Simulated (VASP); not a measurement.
# TiPd (Pm-3m) in VASP: notebook, part 2 of 3

VASP 6.6.1. Earlier steps stand in the parts before.

### 3 Electric field gradients, PBEsol (volume scaled by 1.06, crystal datasets)

File INCAR:

```
SYSTEM = TiPd
PREC = Accurate
ENCUT = 520
EDIFF = 1E-8
ISMEAR = -1
SIGMA = 0.08
LREAL = .False.
LASPH = .True.
NELM = 80
ALGO = Normal
ISIF = 2
LWAVE = .False.
LCHARG = .False.
GGA = PS
LEFG = .True.
NBANDS = 18
```

File KPOINTS:

```
Automatic mesh
0
Gamma
  13 13 13
  0 0 0
```

File POSCAR:

```
TiPd
1.0
    3.2423687753      0.0000000000      0.0000000000
    0.0000000000      3.2423687753      0.0000000000
    0.0000000000      0.0000000000      3.2423687753
Ti Pd
1 1
Direct
    0.5000000000      0.5000000000      0.5000000000
    0.0000000000      0.0000000000      0.0000000000
```

Potentials or basis: VASP PAW PBE potentials, release 64 (Ti_sv, Pd).

Command:

```
$ cat potpaw_PBE.64/Ti_sv/POTCAR potpaw_PBE.64/Pd/POTCAR > POTCAR
$ mpirun -np 1 vasp_std > vasp.out
```

OUTCAR:

```text
SYSTEM = TiPd
   PREC = Accurate
   ENCUT = 520
   EDIFF = 1E-8
   ISMEAR = -1
   LREAL = .False.
   LASPH = .True.
   NELM = 80
   ISIF = 2
   GGA = PS

 ion  position               nearest neighbor table
   1  0.500  0.500  0.500-   2 2.81   2 2.81   2 2.81   2 2.81   2 2.81   2 2.81   2 2.81   2 2.81

   2  0.000  0.000  0.000-   1 2.81   1 2.81   1 2.81   1 2.81   1 2.81   1 2.81   1 2.81   1 2.81

  LATTYP: Found a simple cubic cell.
 ALAT       =     3.2423687753

  Lattice vectors:

 A1 = (   3.2423687753,   0.0000000000,   0.0000000000)
 A2 = (   0.0000000000,   3.2423687753,   0.0000000000)
 A3 = (   0.0000000000,   0.0000000000,   3.2423687753)

Analysis of symmetry for initial positions (statically):
=====================================================================
 Subroutine PRICEL returns:
 Original cell was already a primitive cell.

 Routine SETGRP: Setting up the symmetry group for a
 simple cubic supercell.

 Subroutine GETGRP returns: Found 48 space group operations
 (whereof 48 operations were pure point group operations)
 out of a pool of 48 trial point group operations.

The static configuration has the point symmetry O_h .

Analysis of symmetry for dynamics (positions and initial velocities):
=====================================================================
 Subroutine PRICEL returns:
 Original cell was already a primitive cell.

 Routine SETGRP: Setting up the symmetry group for a
 simple cubic supercell.

 Subroutine GETGRP returns: Found 48 space group operations
 (whereof 48 operations were pure point group operations)
 out of a pool of 48 trial point group operations.

The dynamic configuration has the point symmetry O_h .

 Subroutine INISYM returns: Found 48 space group operations
 (whereof 48 operations are pure point group operations),
 and found     1 'primitive' translations

----------------------------------------------------------------------------------------

                                     Primitive cell

  volume of cell :      34.0869

  direct lattice vectors                    reciprocal lattice vectors
     3.242368775  0.000000000  0.000000000     0.308416491  0.000000000  0.000000000
     0.000000000  3.242368775  0.000000000     0.000000000  0.308416491  0.000000000
     0.000000000  0.000000000  3.242368775     0.000000000  0.000000000  0.308416491

  length of vectors
     3.242368775  3.242368775  3.242368775     0.308416491  0.308416491  0.308416491

  position of ions in fractional coordinates (direct lattice)
     0.500000000  0.500000000  0.500000000
     0.000000000  0.000000000  0.000000000

  ion indices of the primitive-cell ions
   primitive index   ion index
                 1           1
                 2           2

----------------------------------------------------------------------------------------

 KPOINTS: Automatic mesh

Automatic generation of k-mesh.
 Grid dimensions read from file:
[... 71 lines left out ...]
   ISIF   =      2    stress and relaxation
   ISYM   =      2    0-nonsym 1-usesym 2-fastsym
   POTIM  = 0.5000    time-step for ionic-motion
   TEBEG  =    0.0;   TEEND  =   0.0 temperature during run
   PSTRESS=    0.0 pullay stress
   NELECT =      22.0000    total number of electrons
   NUPDOWN=      -1.0000    fix difference up-down
   EMIN   =  10.00;   EMAX   =-10.00  energy-range for DOS
   EFERMI =   0.00;   METHOD = LEGACY
   ISMEAR =    -1;   SIGMA  =   0.08  broadening in eV -4-tet -1-fermi 0-gaus
   EFERMI_NEDOS =   21; number of points for ismear=-14 and -15
   IALGO  =     38    algorithm
   IMIX   =      4    mixing-type and parameters
     AMIX     =   0.40;   BMIX     =  1.00
     AMIX_MAG =   1.60;   BMIX_MAG =  1.00
  volume/ion in A,a.u.               =      17.04       115.01
  Fermi-wavevector in a.u.,A,eV,Ry     =   1.414773  2.673533 27.233171  2.001582
  Thomas-Fermi vector in A             =   2.536280
   LORBIT       =      0    0 simple, 1 ext, 2 COOP (PROOUT), +10 PAW based schemes
   GGA     = PS    functional components
   LHFCALC =     F    Hartree Fock is set to
   AEXX    =    0.0000 exact exchange contribution
   IVDW    =     0    specifies the selected vdW correction
   LEPSILON=     F    determine dielectric tensor
   LRPA    =     F    only Hartree local field effects (RPA)
 non-spin polarized calculation
  energy-cutoff  :      520.00
  volume of cell :       34.09
 maximum number of plane-waves:       935
   NGX = 13   NGY = 13   NGZ = 13

 number of electron      21.9999998 magnetization

 Free energy of the ion-electron system (eV)
  ---------------------------------------------------
  ext. energy  EPLUGINS =         0.00000000
  ---------------------------------------------------
  free energy    TOTEN  =       -15.12928317 eV

  energy without entropy =      -15.05988090  energy(sigma->0) =      -15.09458203

 E-fermi :   8.6985     XC(G=0): -12.1277

 val. band max:        8.6783050486   @ k =   0.3846   0.3846   0.0769
 cond. band min:       8.6990241337   @ k =   0.3077   0.1538   0.0769
 fundamental gap:      0.0207190851
 Fermi energy:         8.6985156179

 k-point     1 :       0.0000    0.0000    0.0000
  band No.  band energies     occupation
      1     -48.7111      2.00000
      2     -24.9622      2.00000
      3     -24.9622      2.00000
      4     -24.9622      2.00000
      5       1.6937      2.00000
      6       4.0040      2.00000
[... 481 lines left out ...]
      5       3.9659      2.00000
      6       4.3135      2.00000
[... 10 lines left out ...]
     17      15.9532      0.00000
     18      18.7855      0.00000

 [... further k-points ...]

------------------------ aborting loop because EDIFF is reached ----------------------------------------

  FORCE on cell =-STRESS in cart. coord.  units (eV):
  Direction    XX          YY          ZZ          XY          YZ          ZX
  --------------------------------------------------------------------------------------
  -------------------------------------------------------------------------------------
  Total       -2.9465559     -2.9465559     -2.9465559      0.0000000      0.0000000      0.0000000
  in kB     -138.4962580   -138.4962580   -138.4962580      0.0000000      0.0000000      0.0000000
  external PRESSURE =    -138.4962580 kB  Pullay stress =       0.0000000 kB

 VOLUME and BASIS-vectors are now :
 -----------------------------------------------------------------------------
  energy-cutoff  :      520.00
  volume of cell :       34.09
      direct lattice vectors                 reciprocal lattice vectors
     3.242368775  0.000000000  0.000000000     0.308416491  0.000000000  0.000000000
     0.000000000  3.242368775  0.000000000     0.000000000  0.308416491  0.000000000
     0.000000000  0.000000000  3.242368775     0.000000000  0.000000000  0.308416491

 POSITION                                       TOTAL-FORCE (eV/Angst)
 -----------------------------------------------------------------------------------
      1.62118      1.62118      1.62118         0.000000      0.000000      0.000000
      0.00000      0.00000      0.00000         0.000000      0.000000      0.000000
 -----------------------------------------------------------------------------------
    total drift:                                0.000000      0.000000     -0.000000

  FREE ENERGIE OF THE ION-ELECTRON SYSTEM (eV)
  ---------------------------------------------------
  free  energy   TOTEN  =       -15.1292831696 eV

  energy  without entropy=      -15.0598808964  energy(sigma->0) =      -15.09458203

 Electric field gradients (V/A^2)
---------------------------------------------------------------------
 ion       V_xx      V_yy      V_zz      V_xy      V_xz      V_yz
---------------------------------------------------------------------
   1       0.000     0.000     0.000    -0.000     0.000    -0.000
   2       0.000     0.000    -0.000    -0.000     0.000     0.000
---------------------------------------------------------------------

 Electric field gradients after diagonalization (V/A^2)
 (convention: |V_zz| > |V_xx| > |V_yy|)
----------------------------------------------------------------------
 ion       V_xx      V_yy      V_zz     asymmetry (V_yy - V_xx)/ V_zz
----------------------------------------------------------------------
   1       0.000     0.000     0.000      -0.476
   2       0.000     0.000    -0.000       0.414
----------------------------------------------------------------------

           NMR quadrupolar parameters

 Cq : quadrupolar parameter    Cq=e*Q*V_zz/h
 eta: asymmetry parameters     (V_yy - V_xx)/ V_zz
 Q  : nuclear electric quadrupole moment in mb (millibarn)
----------------------------------------------------------------------
 ion       Cq(MHz)       eta       Q (mb)
----------------------------------------------------------------------
   1       0.000      -0.476       1.000
   2      -0.000       0.414       1.000
----------------------------------------------------------------------
```

OSZICAR:

```text
N       E                     dE             d eps       ncg     rms          rms(c)
DAV:   1     0.191728627175E+03    0.19173E+03   -0.11170E+04  3024   0.137E+03
DAV:   2    -0.337019123201E+01   -0.19510E+03   -0.18919E+03  3172   0.363E+02
DAV:   3    -0.170094690541E+02   -0.13639E+02   -0.13489E+02  4536   0.877E+01
DAV:   4    -0.177320970836E+02   -0.72263E+00   -0.71725E+00  3796   0.158E+01
DAV:   5    -0.177505970675E+02   -0.18500E-01   -0.18496E-01  3534   0.254E+00    0.107E+01
DAV:   6    -0.160116192049E+02    0.17390E+01   -0.16034E+01  3206   0.341E+01    0.935E+00
DAV:   7    -0.154348411238E+02    0.57678E+00   -0.11525E+01  3234   0.254E+01    0.376E+00
DAV:   8    -0.151352611487E+02    0.29958E+00   -0.85301E-01  3236   0.822E+00    0.986E-01
DAV:   9    -0.151366329156E+02   -0.13718E-02   -0.13698E-01  3402   0.281E+00    0.836E-01
DAV:  10    -0.151293966997E+02    0.72362E-02   -0.35913E-02  3360   0.172E+00    0.155E-01
DAV:  11    -0.151294163114E+02   -0.19612E-04   -0.75258E-04  3406   0.233E-01    0.106E-01
DAV:  12    -0.151292961699E+02    0.12014E-03   -0.36268E-04  3232   0.168E-01    0.265E-02
DAV:  13    -0.151292830041E+02    0.13166E-04   -0.48827E-05  3314   0.465E-02    0.757E-03
DAV:  14    -0.151292834337E+02   -0.42958E-06   -0.34536E-06  3480   0.128E-02    0.369E-03
DAV:  15    -0.151292831671E+02    0.26654E-06   -0.98982E-07  3246   0.100E-02    0.416E-04
DAV:  16    -0.151292831696E+02   -0.24866E-08   -0.23656E-08  3038   0.146E-03
   1 F= -.15129283E+02 E0= -.15094582E+02  d E =-.694023E-01
```

stdout:

```text
POSCAR found type information on POSCAR TiPd
 POSCAR found :  2 types and       2 ions
 scaLAPACK will be used
 -----------------------------------------------------------------------------
|                                                                             |
|                                                                             |
|     You enforced a specific xc type in the INCAR file but a different       |
|     I HOPE YOU KNOW WHAT YOU ARE DOING!                                     |
|                                                                             |
 -----------------------------------------------------------------------------

 LDA part: xc-table for (Slater+PW92), standard interpolation
 POSCAR, INCAR and KPOINTS ok, starting setup
 FFT: planning ... GRIDC
 FFT: planning ... GRID_SOFT
 FFT: planning ... GRID
 WAVECAR not read
 entering main loop
ion   1

ion   2
```

Run time: 27 s. Hardware: 1 thread of Intel Xeon Platinum 8488C (Sapphire Rapids), shared host; peak memory 0.17 GiB.

Results:

| Item | Value |
| --- | --- |
| Free energy | -15.1293 eV |
| Pressure | -13.8 GPa |
| Band gap on the k mesh | none (metal or under the smearing width) |

Levels at points of the mesh, in eV from the Fermi level:
```
           k point  band 7  band 8  band 9  band 10  band 11  band 12  band 13  band 14  band 15  band 16
(0.00, 0.00, 0.00)   -4.69   -2.80   -2.80    -2.80     0.42     0.42     1.95     1.95     1.95     7.61
```

Electric field gradients, principal values (V/Å²):
| atom | Vxx | Vyy | Vzz |
| --- | --- | --- | --- |
| 1 Ti | 0.000 | 0.000 | 0.000 |
| 2 Pd | 0.000 | 0.000 | 0.000 |

Caveat: the PAW data sets were made with another functional, which shifts forces and pressure a little.

(Part 2 of 3 ends here.)
